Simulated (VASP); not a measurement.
# ZnIr (P-6m2) in VASP: notebook

Runs on ZnIr. Level: PBEsol. Tasks: single point.

All numbers are computed with VASP 6.6.1; they aren't measurements. Logs are shortened: lines on timing, memory, paths and dates and some standing lists are left out, and cuts for length are marked.

## 1. The cell of the first run

It takes space group P-6m2 (No. 187, hexagonal). The conventional cell has a = 2.805 Å, b = 2.805 Å, c = 4.205 Å, α = 90.00°, β = 90.00°, γ = 120.00°. Ir (site symmetry -6m2) has 6 Zn at 2.65 Å and 6 Ir at 2.80 Å within 3.5 Å. Within 3.5 Å of Zn (site symmetry -6m2) lie 6 Ir at 2.65 Å and 6 Zn at 2.80 Å.

## 2. Single point, PBEsol

INCAR

```
SYSTEM = ZnIr
PREC = Accurate
ENCUT = 500
EDIFF = 1E-6
ISMEAR = -1
SIGMA = 0.02
LREAL = .False.
LASPH = .True.
NELM = 120
ALGO = Normal
ISIF = 2
LWAVE = .False.
LCHARG = .False.
GGA = PS
NBANDS = 18
GGA_COMPAT = .False.
```

KPOINTS

```
regular mesh
0
Gamma
  14 14 8
  0 0 0
```

POSCAR

```
ZnIr
1.0
    2.8046776703      0.0000000000      0.0000000000
   -1.4023388352      2.4289221120      0.0000000000
    0.0000000000      0.0000000000      4.2050911085
Ir Zn
1 1
Direct
    0.0000000000      0.0000000000      0.0000000000
    0.6666666667      0.3333333333      0.5000000000
```

Potentials or basis: VASP PAW PBE potentials, release 64 (Ir, Zn).

Started as:

```console
> cat potpaw_PBE.64/Ir/POTCAR potpaw_PBE.64/Zn/POTCAR > POTCAR
> mpirun -np 1 vasp_std > vasp.out
```

OUTCAR:

```text
SYSTEM = ZnIr
   PREC = Accurate
   ENCUT = 500
   EDIFF = 1E-6
   ISMEAR = -1
   LREAL = .False.
   LASPH = .True.
   NELM = 120
   ISIF = 2
   GGA = PS

 ion  position               nearest neighbor table
   1  0.000  0.000  0.000-   2 2.65   2 2.65   2 2.65   2 2.65   2 2.65   2 2.65
   2  0.667  0.333  0.500-   1 2.65   1 2.65   1 2.65   1 2.65   1 2.65   1 2.65

  LATTYP: Found a hexagonal cell.
 ALAT       =     2.8046776703
 C/A-ratio  =     1.4993135051

  Lattice vectors:

 A1 = (   2.8046776703,   0.0000000000,   0.0000000000)
 A2 = (  -1.4023388352,   2.4289221120,   0.0000000000)
 A3 = (   0.0000000000,   0.0000000000,   4.2050911085)

Analysis of symmetry for initial positions (statically):
=====================================================================
 Subroutine PRICEL returns:
 Original cell was already a primitive cell.

 Routine SETGRP: Setting up the symmetry group for a
 hexagonal supercell.

 Subroutine GETGRP returns: Found 12 space group operations
 (whereof 12 operations were pure point group operations)
 out of a pool of 24 trial point group operations.

The static configuration has the point symmetry D_3h.

Analysis of symmetry for dynamics (positions and initial velocities):
=====================================================================
 Subroutine PRICEL returns:
 Original cell was already a primitive cell.

 Routine SETGRP: Setting up the symmetry group for a
 hexagonal supercell.

 Subroutine GETGRP returns: Found 12 space group operations
 (whereof 12 operations were pure point group operations)
 out of a pool of 24 trial point group operations.

The dynamic configuration has the point symmetry D_3h.

 Subroutine INISYM returns: Found 12 space group operations
 (whereof 12 operations are pure point group operations),
 and found     1 'primitive' translations

----------------------------------------------------------------------------------------

                                     Primitive cell

  volume of cell :      28.6465

  direct lattice vectors                    reciprocal lattice vectors
     2.804677670  0.000000000  0.000000000     0.356547211  0.205852628  0.000000000
    -1.402338835  2.428922112  0.000000000     0.000000000  0.411705256  0.000000000
     0.000000000  0.000000000  4.205091108     0.000000000  0.000000000  0.237806976

  length of vectors
     2.804677670  2.804677670  4.205091108     0.411705256  0.411705256  0.237806976

  position of ions in fractional coordinates (direct lattice)
     0.000000000  0.000000000  0.000000000
     0.666666667  0.333333333  0.500000000

  ion indices of the primitive-cell ions
   primitive index   ion index
                 1           1
                 2           2

----------------------------------------------------------------------------------------

 KPOINTS: regular mesh

Automatic generation of k-mesh.
 Grid dimensions read from file:
 generate k-points for:   14   14    8

 Generating k-lattice:

  Cartesian coordinates                     Fractional coordinates (reciprocal lattice)
     0.025467658  0.014703759  0.000000000     0.071428571  0.000000000  0.000000000
     0.000000000  0.029407518  0.000000000     0.000000000  0.071428571  0.000000000
     0.000000000  0.000000000  0.029725872     0.000000000  0.000000000  0.125000000

  Length of vectors
     0.029407518  0.029407518  0.029725872

  Shift w.r.t. Gamma in fractional coordinates (k-lattice)
     0.000000000  0.000000000  0.000000000

 Subroutine IBZKPT returns following result:
 ===========================================

 Found    120 irreducible k-points:

 Following reciprocal coordinates:
            Coordinates               Weight
  0.000000  0.000000  0.000000      1.000000
  0.071429  0.000000  0.000000      6.000000
  0.142857  0.000000  0.000000      6.000000
  0.214286 -0.000000  0.000000      6.000000
  0.285714 -0.000000  0.000000      6.000000
  0.357143  0.000000  0.000000      6.000000
[... 16 lines left out ...]
  0.285714  0.285714  0.000000      6.000000
  0.357143  0.285714  0.000000      6.000000
 [... further k-points ...]
   k-points           NKPTS =    120   k-points in BZ     NKDIM =    120   number of bands    NBANDS=     18
   number of dos      NEDOS =    301   number of ions     NIONS =      2
   total plane-waves  NPLWV =  12800
   dimension x,y,z NGX =    20 NGY =   20 NGZ =   32
   dimension x,y,z NGXF=    40 NGYF=   40 NGZF=   64
   ions per type =               1   1
   NGX,Y,Z   is equivalent  to a cutoff of  11.85, 11.85, 12.65 a.u.
   NGXF,Y,Z  is equivalent  to a cutoff of  23.71, 23.71, 25.30 a.u.
 SYSTEM =  ZnIr
   PREC   = accura    normal or accurate (medium, high low for compatibility)
   ISTART =      0    job   : 0-new  1-cont  2-samecut
   ICHARG =      2    charge: 1-file 2-atom 10-const
   ISPIN  =      1    spin polarized calculation?
   LNONCOLLINEAR =      F non collinear calculations
   LSORBIT =      F    spin-orbit coupling
   LASPH  =      T    aspherical Exc in radial PAW
   ENCUT  =  500.0 eV  36.75 Ry    6.06 a.u.   5.11  5.11  7.67*2*pi/ulx,y,z
   NELM   =    120;   NELMIN=  2; NELMDL= -5     # of ELM steps
   EDIFF  = 0.1E-05   stopping-criterion for ELM
   LREAL  =      F    real-space projection
   EDIFFG = 0.1E-04   stopping-criterion for IOM
   NSW    =      0    number of steps for IOM
   IBRION =     -1    ionic relax: 0-MD 1-quasi-New 2-CG
   NFREE  =      0    steps in history (QN), initial steepest desc. (CG)
   ISIF   =      2    stress and relaxation
   ISYM   =      2    0-nonsym 1-usesym 2-fastsym
   POTIM  = 0.5000    time-step for ionic-motion
   TEBEG  =    0.0;   TEEND  =   0.0 temperature during run
   PSTRESS=    0.0 pullay stress
   NELECT =      21.0000    total number of electrons
   NUPDOWN=      -1.0000    fix difference up-down
   EMIN   =  10.00;   EMAX   =-10.00  energy-range for DOS
   EFERMI =   0.00;   METHOD = LEGACY
   ISMEAR =    -1;   SIGMA  =   0.02  broadening in eV -4-tet -1-fermi 0-gaus
   EFERMI_NEDOS =   21; number of points for ismear=-14 and -15
   IALGO  =     38    algorithm
   IMIX   =      4    mixing-type and parameters
     AMIX     =   0.40;   BMIX     =  1.00
     AMIX_MAG =   1.60;   BMIX_MAG =  1.00
  volume/ion in A,a.u.               =      14.32        96.66
  Fermi-wavevector in a.u.,A,eV,Ry     =   1.476128  2.789477 29.646457  2.178953
  Thomas-Fermi vector in A             =   2.590692
   LORBIT       =      0    0 simple, 1 ext, 2 COOP (PROOUT), +10 PAW based schemes
   GGA     = PS    functional components
   LHFCALC =     F    Hartree Fock is set to
   AEXX    =    0.0000 exact exchange contribution
   IVDW    =     0    specifies the selected vdW correction
   LEPSILON=     F    determine dielectric tensor
   LRPA    =     F    only Hartree local field effects (RPA)
 non-spin polarized calculation
  energy-cutoff  :      500.00
  volume of cell :       28.65
 maximum number of plane-waves:       739
   NGX = 11   NGY = 11   NGZ = 15

 number of electron      21.0000007 magnetization

 Free energy of the ion-electron system (eV)
  ---------------------------------------------------
  ext. energy  EPLUGINS =         0.00000000
  ---------------------------------------------------
  free energy    TOTEN  =       -11.71253487 eV

  energy without entropy =      -11.71183834  energy(sigma->0) =      -11.71218661

 E-fermi :   6.0016     XC(G=0): -13.0394

 val. band max:        5.9929116376   @ k =   0.4286   0.1429   0.5000
 cond. band min:       6.0375648952   @ k =   0.2857   0.0714   0.3750
 fundamental gap:      0.0446532576
 Fermi energy:         6.0016258777

 k-point     1 :       0.0000    0.0000    0.0000
  band No.  band energies     occupation
      1      -4.3140      2.00000
      2      -1.7191      2.00000
      3      -1.0154      2.00000
      4      -1.0154      2.00000
      5      -0.6870      2.00000
      6      -0.6870      2.00000
[... 10 lines left out ...]
     17      25.1686      0.00000
     18      25.1686      0.00000

 k-point     2 :       0.0714    0.0000    0.0000
  band No.  band energies     occupation
      1      -4.1570      2.00000
      2      -1.6666      2.00000
      3      -1.0349      2.00000
      4      -0.9872      2.00000
      5      -0.7179      2.00000
      6      -0.6977      2.00000
[... 10 lines left out ...]
     17      24.8793      0.00000
     18      26.3294      0.00000

 k-point     3 :       0.1429    0.0000    0.0000
  band No.  band energies     occupation
      1      -3.7019      2.00000
      2      -1.5412      2.00000
      3      -1.0769      2.00000
      4      -0.9074      2.00000
      5      -0.8061      2.00000
      6      -0.7275      2.00000
[... 10 lines left out ...]
     17      24.3739      0.00000
     18      25.0256      0.00000

 k-point     4 :       0.2143   -0.0000    0.0000
  band No.  band energies     occupation
      1      -3.0039      2.00000
      2      -1.4387      2.00000
      3      -1.0704      2.00000
      4      -0.9385      2.00000
      5      -0.7897      2.00000
      6      -0.7709      2.00000
[... 375 lines left out ...]
      4      -0.9731      2.00000
      5      -0.8525      2.00000
      6       1.5719      2.00000
[... 10 lines left out ...]
     17      18.7835      0.00000
     18      21.2134      0.00000

 k-point    23 :       0.2857    0.2857    0.0000
  band No.  band energies     occupation
      1      -1.3906      2.00000
      2      -1.3362      2.00000
      3      -1.0882      2.00000
      4      -0.9841      2.00000
      5      -0.9758      2.00000
      6       2.1052      2.00000
[... 10 lines left out ...]
     17      18.7692      0.00000
     18      20.1085      0.00000

 k-point    24 :       0.3571    0.2857    0.0000
  band No.  band energies     occupation
      1      -1.4107      2.00000
      2      -1.3087      2.00000
      3      -1.0722      2.00000
      4      -0.9939      2.00000
      5      -0.9880      2.00000
      6       2.3181      2.00000
[... 10 lines left out ...]
     17      18.1055      0.00000
     18      19.2178      0.00000

 [... further k-points ...]

------------------------ aborting loop because EDIFF is reached ----------------------------------------

  FORCE on cell =-STRESS in cart. coord.  units (eV):
  Direction    XX          YY          ZZ          XY          YZ          ZX
  --------------------------------------------------------------------------------------
  -------------------------------------------------------------------------------------
  Total       -1.7836585     -1.7836585     -1.4779755      0.0000000     -0.0000000     -0.0000000
  in kB      -99.7585984    -99.7585985    -82.6619915      0.0000000     -0.0000000     -0.0000000
  external PRESSURE =     -94.0597295 kB  Pullay stress =       0.0000000 kB

 VOLUME and BASIS-vectors are now :
 -----------------------------------------------------------------------------
  energy-cutoff  :      500.00
  volume of cell :       28.65
      direct lattice vectors                 reciprocal lattice vectors
     2.804677670  0.000000000  0.000000000     0.356547211  0.205852628  0.000000000
    -1.402338835  2.428922112  0.000000000     0.000000000  0.411705256  0.000000000
     0.000000000  0.000000000  4.205091108     0.000000000  0.000000000  0.237806976

 POSITION                                       TOTAL-FORCE (eV/Angst)
 -----------------------------------------------------------------------------------
      0.00000      0.00000      0.00000         0.000000     -0.000000      0.000000
      1.40234      0.80964      2.10255        -0.000000      0.000000      0.000000
 -----------------------------------------------------------------------------------
    total drift:                                0.000004     -0.000002      0.000000

  FREE ENERGIE OF THE ION-ELECTRON SYSTEM (eV)
  ---------------------------------------------------
  free  energy   TOTEN  =       -11.7125348721 eV

  energy  without entropy=      -11.7118383415  energy(sigma->0) =      -11.71218661
```

Run time: 30 s. Hardware: 1 thread of Intel Xeon (Emerald Rapids), shared host; peak memory 0.18 GiB.

What came out:

| Item | Value |
| --- | --- |
| Free energy | -11.7125 eV |
| Pressure | -9.4 GPa |
| Band gap on the k mesh | zero (an odd number of electrons rules out a gap without spin polarisation) |

Caveat: the cell stands under tension; the PAW data sets were made with another functional, which shifts forces and pressure a little; spin-orbit coupling is left out, which moves the levels of the heavy elements.

## 3. Single point, PBEsol

This run uses another cell than the first one, of 13.91 Å³/atom.

INCAR

```
PREC     = Accurate       # precision mode
ENCUT    = 500            # plane-wave cutoff, eV
EDIFF    = 1E-6           # SCF threshold, eV
ISMEAR   = -1             # smearing method
SIGMA    = 0.02           # smearing width, eV
LREAL    = False          # projectors in reciprocal space
LASPH    = True           # aspherical terms in the spheres
NELM     = 120            # most SCF steps
ALGO     = Normal         # electronic algorithm
ISIF     = 2              # what is computed and relaxed
LWAVE    = False          # write WAVECAR
LCHARG   = False          # write CHGCAR
GGA      = PS             # functional
NBANDS   = 18             # bands
GGA_COMPAT= False
```

KPOINTS

```
Automatic mesh
0
Gamma
  14 14 8
```

POSCAR

```
ZnIr
1.0
    2.7771790596      0.0000000000      0.0000000000
   -1.3885895298      2.4051076165      0.0000000000
    0.0000000000      0.0000000000      4.1638620700
Ir Zn
1 1
Direct
    0.0000000000      0.0000000000      0.0000000000
    0.6666666667      0.3333333333      0.5000000000
```

Potentials or basis: VASP PAW PBE potentials, release 64 (Ir, Zn).

Started as:

```console
> cat potpaw_PBE.64/Ir/POTCAR potpaw_PBE.64/Zn/POTCAR > POTCAR
> mpirun -np 1 vasp_std > vasp.out
```

It took 31 s on 1 thread of Intel Xeon 8481C, shared host; peak memory 0.18 GiB.

Results (log left out):

```
Free energy            : -11.7452 eV
Pressure               : -3.2 GPa
Band gap on the k mesh : zero (an odd number of electrons rules out a gap without spin polarisation)
```

Stress tensor (GPa, compression positive):
```
-3.88  0.00  0.00
 0.00 -3.88  0.00
 0.00  0.00 -1.89
```

Levels at points of the mesh, in eV from the Fermi level:
| k point | band 8 | band 9 | band 10 | band 11 | band 12 | band 13 |
| --- | --- | --- | --- | --- | --- | --- |
| (0.00, 0.00, 0.00) | -2.72 | -2.72 | -0.75 | -0.10 | -0.10 | 5.49 |
| (0.50, 0.00, 0.00) | -3.80 | -2.02 | -0.65 | 1.38 | 3.61 | 7.04 |
| (0.00, 0.00, 0.50) | -3.30 | -2.55 | -2.55 | -0.19 | -0.19 | 11.75 |
| (0.50, 0.00, 0.50) | -1.32 | -1.32 | -1.22 | 0.58 | 1.39 | 4.47 |

Caveat: the cell stands under tension; the PAW data sets were made with another functional, which shifts forces and pressure a little; spin-orbit coupling is left out, which moves the levels of the heavy elements.

(Part 1 of 3 ends here.)

The gap in the log of VASP goes by the Fermi energy; the results here count the filled bands.